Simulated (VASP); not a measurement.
# SrTl2 (P6_3/mmc) in VASP: notebook

Runs on SrTl2. Level: r2SCAN. Tasks: single point.

All numbers are computed with VASP 6.6.1; they aren't measurements. Logs are shortened: lines on timing, memory, paths and dates and some standing lists are left out, and cuts for length are marked.

## (1) The cell of the first run

Symmetry: P6_3/mmc, No. 194, hexagonal system. Conventional cell: a = 5.126 Å, b = 5.126 Å, c = 8.329 Å, α = 90.00°, β = 90.00°, γ = 120.00°. Sr (site symmetry -6m2) has 12 Tl at 3.40 to 3.87 Å and 2 Sr at 4.16 Å within 4.5 Å. Tl (site symmetry 3m) has 4 Tl at 3.07 to 3.34 Å and 6 Sr at 3.40 to 3.87 Å within 4.0 Å.

## (2) Single point, r2SCAN

POSCAR reads:

```
SrTl2
1.0
    5.1264625070     -0.0000000029      0.0000000000
   -2.5632312510      4.4396467640      0.0000000000
    0.0000000000      0.0000000000      8.3286508800
Sr Tl
2 4
Direct
    0.0000000000      0.0000000000      0.2500000000
    0.0000000000      0.0000000000      0.7500000000
    0.3333333333      0.6666666667      0.4507345000
    0.6666666667      0.3333333333      0.9507345000
    0.3333333333      0.6666666667      0.0492655000
    0.6666666667      0.3333333333      0.5492655000
```

INCAR.step1 reads:

```
SYSTEM = SrTl2
PREC = Accurate
ENCUT = 520
ISMEAR = -1
SIGMA = 0.1
LREAL = .FALSE.
LASPH = .TRUE.
NELM = 100
NBANDS = 45
GGA = PE
ALGO = Normal
EDIFF = 1E-4
LWAVE = .TRUE.
LCHARG = .FALSE.
```

INCAR.step2 reads:

```
SYSTEM = SrTl2
PREC = Accurate
ENCUT = 520
EDIFF = 1E-6
ISMEAR = -1
SIGMA = 0.1
LREAL = .FALSE.
LASPH = .TRUE.
NELM = 100
ALGO = Normal
ISIF = 2
LWAVE = .FALSE.
LCHARG = .TRUE.
METAGGA = R2SCAN
LMIXTAU = .TRUE.
LELF = .TRUE.
LVHAR = .TRUE.
NBANDS = 45
ISTART = 1
```

KPOINTS reads:

```
regular mesh
0
G
  8 8 4
  0 0 0
```

Potentials or basis: VASP PAW PBE potentials, release 64 (Sr_sv, Tl_d).

On the command line:

```
$ cat potpaw_PBE.64/Sr_sv/POTCAR potpaw_PBE.64/Tl_d/POTCAR > POTCAR
$ cp INCAR.step1 INCAR
$ mpirun -np 1 vasp_std > vasp.out
$ cp INCAR.step2 INCAR
$ mpirun -np 1 vasp_std > vasp.out
```

OUTCAR:

```text
SYSTEM = SrTl2
   PREC = Accurate
   ENCUT = 520
   EDIFF = 1E-6
   ISMEAR = -1
   LREAL = .FALSE.
   LASPH = .TRUE.
   NELM = 100
   ISIF = 2
   METAGGA = R2SCAN
   ISTART = 1

 ion  position               nearest neighbor table
   1  0.000  0.000  0.250-   3 3.40   5 3.40   3 3.40   5 3.40   3 3.40   5 3.40   4 3.87   6 3.87
                             4 3.87   6 3.87   4 3.87   6 3.87   2 4.16   2 4.16
   2  0.000  0.000  0.750-   4 3.40   6 3.40   4 3.40   6 3.40   4 3.40   6 3.40   5 3.87   3 3.87
                             3 3.87   5 3.87   3 3.87   5 3.87   1 4.16   1 4.16
   3  0.333  0.667  0.451-   6 3.07   6 3.07   6 3.07   5 3.34   1 3.40   1 3.40   1 3.40   2 3.87
                             2 3.87   2 3.87
   4  0.667  0.333  0.951-   5 3.07   5 3.07   5 3.07   6 3.34   2 3.40   2 3.40   2 3.40   1 3.87
                             1 3.87   1 3.87
   5  0.333  0.667  0.049-   4 3.07   4 3.07   4 3.07   3 3.34   1 3.40   1 3.40   1 3.40   2 3.87
                             2 3.87   2 3.87
   6  0.667  0.333  0.549-   3 3.07   3 3.07   3 3.07   4 3.34   2 3.40   2 3.40   2 3.40   1 3.87
                             1 3.87   1 3.87

  LATTYP: Found a hexagonal cell.
 ALAT       =     5.1264625070
 C/A-ratio  =     1.6246389920

  Lattice vectors:

 A1 = (   5.1264625070,  -0.0000000029,   0.0000000000)
 A2 = (  -2.5632312510,   4.4396467640,   0.0000000000)
 A3 = (   0.0000000000,   0.0000000000,   8.3286508800)

Analysis of symmetry for initial positions (statically):
=====================================================================
 Subroutine PRICEL returns:
 Original cell was already a primitive cell.

 Routine SETGRP: Setting up the symmetry group for a
 hexagonal supercell.

 Subroutine GETGRP returns: Found 24 space group operations
 (whereof 12 operations were pure point group operations)
 out of a pool of 24 trial point group operations.

The static configuration has the point symmetry D_3d.
 The point group associated with its full space group is D_6h.

Analysis of symmetry for dynamics (positions and initial velocities):
=====================================================================
 Subroutine PRICEL returns:
 Original cell was already a primitive cell.

 Routine SETGRP: Setting up the symmetry group for a
 hexagonal supercell.

 Subroutine GETGRP returns: Found 24 space group operations
 (whereof 12 operations were pure point group operations)
 out of a pool of 24 trial point group operations.

The dynamic configuration has the point symmetry D_3d.
 The point group associated with its full space group is D_6h.

 Subroutine INISYM returns: Found 24 space group operations
 (whereof 12 operations are pure point group operations),
 and found     1 'primitive' translations

----------------------------------------------------------------------------------------

                                     Primitive cell

  volume of cell :     189.5575

  direct lattice vectors                    reciprocal lattice vectors
     5.126462507 -0.000000003  0.000000000     0.195066286  0.112621572  0.000000000
    -2.563231251  4.439646764  0.000000000     0.000000000  0.225243145  0.000000000
     0.000000000  0.000000000  8.328650880     0.000000000  0.000000000  0.120067465

  length of vectors
     5.126462507  5.126462507  8.328650880     0.225243145  0.225243145  0.120067465

  position of ions in fractional coordinates (direct lattice)
     0.000000000  0.000000000  0.250000000
     0.000000000  0.000000000  0.750000000
     0.333333333  0.666666667  0.450734500
     0.666666667  0.333333333  0.950734500
     0.333333333  0.666666667  0.049265500
     0.666666667  0.333333333  0.549265500

  ion indices of the primitive-cell ions
   primitive index   ion index
                 1           1
                 2           2
                 3           3
                 4           4
                 5           5
                 6           6

----------------------------------------------------------------------------------------

 KPOINTS: regular mesh

Automatic generation of k-mesh.
 Grid dimensions read from file:
 generate k-points for:    8    8    4

 Generating k-lattice:

  Cartesian coordinates                     Fractional coordinates (reciprocal lattice)
     0.024383286  0.014077697  0.000000000     0.125000000  0.000000000  0.000000000
     0.000000000  0.028155393  0.000000000     0.000000000  0.125000000  0.000000000
     0.000000000  0.000000000  0.030016866     0.000000000  0.000000000  0.250000000

  Length of vectors
     0.028155393  0.028155393  0.030016866

  Shift w.r.t. Gamma in fractional coordinates (k-lattice)
     0.000000000  0.000000000  0.000000000

 Subroutine IBZKPT returns following result:
 ===========================================

 Found     30 irreducible k-points:

 Following reciprocal coordinates:
            Coordinates               Weight
  0.000000  0.000000  0.000000      1.000000
  0.125000  0.000000  0.000000      6.000000
  0.250000  0.000000  0.000000      6.000000
  0.375000 -0.000000  0.000000      6.000000
  0.500000  0.000000  0.000000      3.000000
  0.125000  0.125000  0.000000      6.000000
[... 16 lines left out ...]
  0.250000  0.000000  0.500000      6.000000
  0.375000 -0.000000  0.500000      6.000000
 [... further k-points ...]
   k-points           NKPTS =     30   k-points in BZ     NKDIM =     30   number of bands    NBANDS=     45
   number of dos      NEDOS =    301   number of ions     NIONS =      6
   total plane-waves  NPLWV = 102400
   dimension x,y,z NGX =    40 NGY =   40 NGZ =   64
   dimension x,y,z NGXF=    80 NGYF=   80 NGZF=  128
   ions per type =               2   4
   NGX,Y,Z   is equivalent  to a cutoff of  12.97, 12.97, 12.77 a.u.
   NGXF,Y,Z  is equivalent  to a cutoff of  25.94, 25.94, 25.55 a.u.
 SYSTEM =  SrTl2
   PREC   = accura    normal or accurate (medium, high low for compatibility)
   ISTART =      1    job   : 0-new  1-cont  2-samecut
   ICHARG =      0    charge: 1-file 2-atom 10-const
   ISPIN  =      1    spin polarized calculation?
   LNONCOLLINEAR =      F non collinear calculations
   LSORBIT =      F    spin-orbit coupling
   LASPH  =      T    aspherical Exc in radial PAW
   ENCUT  =  520.0 eV  38.22 Ry    6.18 a.u.   9.53  9.53 15.49*2*pi/ulx,y,z
   NELM   =    100;   NELMIN=  2; NELMDL=  0     # of ELM steps
   EDIFF  = 0.1E-05   stopping-criterion for ELM
   LREAL  =      F    real-space projection
   EDIFFG = 0.1E-04   stopping-criterion for IOM
   NSW    =      0    number of steps for IOM
   IBRION =     -1    ionic relax: 0-MD 1-quasi-New 2-CG
   NFREE  =      0    steps in history (QN), initial steepest desc. (CG)
   ISIF   =      2    stress and relaxation
   ISYM   =      2    0-nonsym 1-usesym 2-fastsym
   POTIM  = 0.5000    time-step for ionic-motion
   TEBEG  =    0.0;   TEEND  =   0.0 temperature during run
   PSTRESS=    0.0 pullay stress
   NELECT =      72.0000    total number of electrons
   NUPDOWN=      -1.0000    fix difference up-down
   EMIN   =  10.00;   EMAX   =-10.00  energy-range for DOS
   EFERMI =   0.00;   METHOD = LEGACY
   ISMEAR =    -1;   SIGMA  =   0.10  broadening in eV -4-tet -1-fermi 0-gaus
   EFERMI_NEDOS =   21; number of points for ismear=-14 and -15
   IALGO  =     38    algorithm
   IMIX   =      4    mixing-type and parameters
     AMIX     =   0.40;   BMIX     =  1.00
     AMIX_MAG =   1.60;   BMIX_MAG =  1.00
  volume/ion in A,a.u.               =      31.59       213.20
  Fermi-wavevector in a.u.,A,eV,Ry     =   1.185601  2.240462 19.125039  1.405651
  Thomas-Fermi vector in A             =   2.321792
   LORBIT       =      0    0 simple, 1 ext, 2 COOP (PROOUT), +10 PAW based schemes
   METAGGA = R2SCAN    functional components
   LHFCALC =     F    Hartree Fock is set to
   AEXX    =    0.0000 exact exchange contribution
   IVDW    =     0    specifies the selected vdW correction
   LEPSILON=     F    determine dielectric tensor
   LRPA    =     F    only Hartree local field effects (RPA)
 non-spin polarized calculation
  energy-cutoff  :      520.00
  volume of cell :      189.56
 maximum number of plane-waves:      5191
 NGX is ok and might be reduce to    40
   NGX = 19   NGY = 19   NGZ = 31

 number of electron      72.0000011 magnetization

 Free energy of the ion-electron system (eV)
  ---------------------------------------------------
  ext. energy  EPLUGINS =         0.00000000
  ---------------------------------------------------
  free energy    TOTEN  =      -245.62449844 eV

  energy without entropy =     -245.57741855  energy(sigma->0) =     -245.60095849

 E-fermi :   5.2185     XC(G=0): -10.0927

 val. band max:        5.1829821922   @ k =   0.3750  -0.0000   0.2500
 cond. band min:       5.2511799978   @ k =   0.2500   0.0000   0.2500
 fundamental gap:      0.0681978056
 Fermi energy:         5.2184799520

 k-point     1 :       0.0000    0.0000    0.0000
  band No.  band energies     occupation
      1     -32.4607      2.00000
      2     -32.4537      2.00000
      3     -13.9770      2.00000
      4     -13.8644      2.00000
      5     -13.8644      2.00000
      6     -13.8472      2.00000
[... 37 lines left out ...]
     44       7.8284      0.00000
     45       8.8855      0.00000

 k-point     2 :       0.1250    0.0000    0.0000
  band No.  band energies     occupation
      1     -32.4605      2.00000
      2     -32.4536      2.00000
      3     -13.9750      2.00000
      4     -13.8697      2.00000
      5     -13.8650      2.00000
      6     -13.8508      2.00000
[... 37 lines left out ...]
     44       8.0263      0.00000
     45       8.8565      0.00000

 k-point     3 :       0.2500    0.0000    0.0000
  band No.  band energies     occupation
      1     -32.4602      2.00000
      2     -32.4534      2.00000
      3     -13.9704      2.00000
      4     -13.8822      2.00000
      5     -13.8666      2.00000
      6     -13.8594      2.00000
[... 997 lines left out ...]
     44       8.4766      0.00000
     45       9.4948      0.00000

 k-point    24 :       0.3750   -0.0000    0.5000
  band No.  band energies     occupation
      1     -32.4565      2.00000
      2     -32.4565      2.00000
      3     -13.8956      2.00000
      4     -13.8956      2.00000
      5     -13.8809      2.00000
      6     -13.8809      2.00000
[... 37 lines left out ...]
     44       8.9753      0.00000
     45       9.6041      0.00000

 [... further k-points ...]

------------------------ aborting loop because EDIFF is reached ----------------------------------------

  FORCE on cell =-STRESS in cart. coord.  units (eV):
  Direction    XX          YY          ZZ          XY          YZ          ZX
  --------------------------------------------------------------------------------------
  -------------------------------------------------------------------------------------
  Total       -0.0494869     -0.0494869      0.1055559      0.0000000      0.0000000      0.0000000
  in kB       -0.4182732     -0.4182732      0.8921798      0.0000000      0.0000000      0.0000000
  external PRESSURE =       0.0185445 kB  Pullay stress =       0.0000000 kB

 VOLUME and BASIS-vectors are now :
 -----------------------------------------------------------------------------
  energy-cutoff  :      520.00
  volume of cell :      189.56
      direct lattice vectors                 reciprocal lattice vectors
     5.126462507 -0.000000003  0.000000000     0.195066286  0.112621572  0.000000000
    -2.563231251  4.439646764  0.000000000     0.000000000  0.225243145  0.000000000
     0.000000000  0.000000000  8.328650880     0.000000000  0.000000000  0.120067465

 POSITION                                       TOTAL-FORCE (eV/Angst)
 -----------------------------------------------------------------------------------
      0.00000      0.00000      2.08216        -0.000000      0.000000      0.000000
      0.00000      0.00000      6.24649        -0.000000      0.000000      0.000000
      0.00000      2.95976      3.75401         0.000000      0.000000      0.002728
      2.56323      1.47988      7.91834        -0.000000     -0.000000      0.002728
      0.00000      2.95976      0.41032         0.000000      0.000000     -0.002728
      2.56323      1.47988      4.57464        -0.000000      0.000000     -0.002728
 -----------------------------------------------------------------------------------
    total drift:                                0.000000     -0.000000      0.000000

  FREE ENERGIE OF THE ION-ELECTRON SYSTEM (eV)
  ---------------------------------------------------
  free  energy   TOTEN  =      -245.6244984382 eV

  energy  without entropy=     -245.5774185477  energy(sigma->0) =     -245.60095849
```

It took 16 min on 1 thread of Intel Xeon Platinum 8559C (Emerald Rapids), shared host; peak memory 0.48 GiB.

Results:

- Free energy: -245.6245 eV
- Pressure: 0.0 GPa
- Band gap on the k mesh: zero (bands 36 and 37 overlap by 0.85 eV)

Forces on the atoms (eV/Å):
```
Sr   0.000  0.000  0.000
Sr   0.000  0.000  0.000
Tl   0.000  0.000  0.003
Tl   0.000  0.000  0.003
Tl   0.000  0.000 -0.003
Tl   0.000  0.000 -0.003
```

Stress tensor (GPa, compression positive):
```
-0.04  0.00  0.00
 0.00 -0.04  0.00
 0.00  0.00  0.09
```

Caveat: the PAW data sets were made with another functional, which shifts forces and pressure a little; spin-orbit coupling is left out, which moves the levels of the heavy elements.

(Continued in part 2 of 2.)

The gap in the log of VASP goes by the Fermi energy; the results here count the filled bands.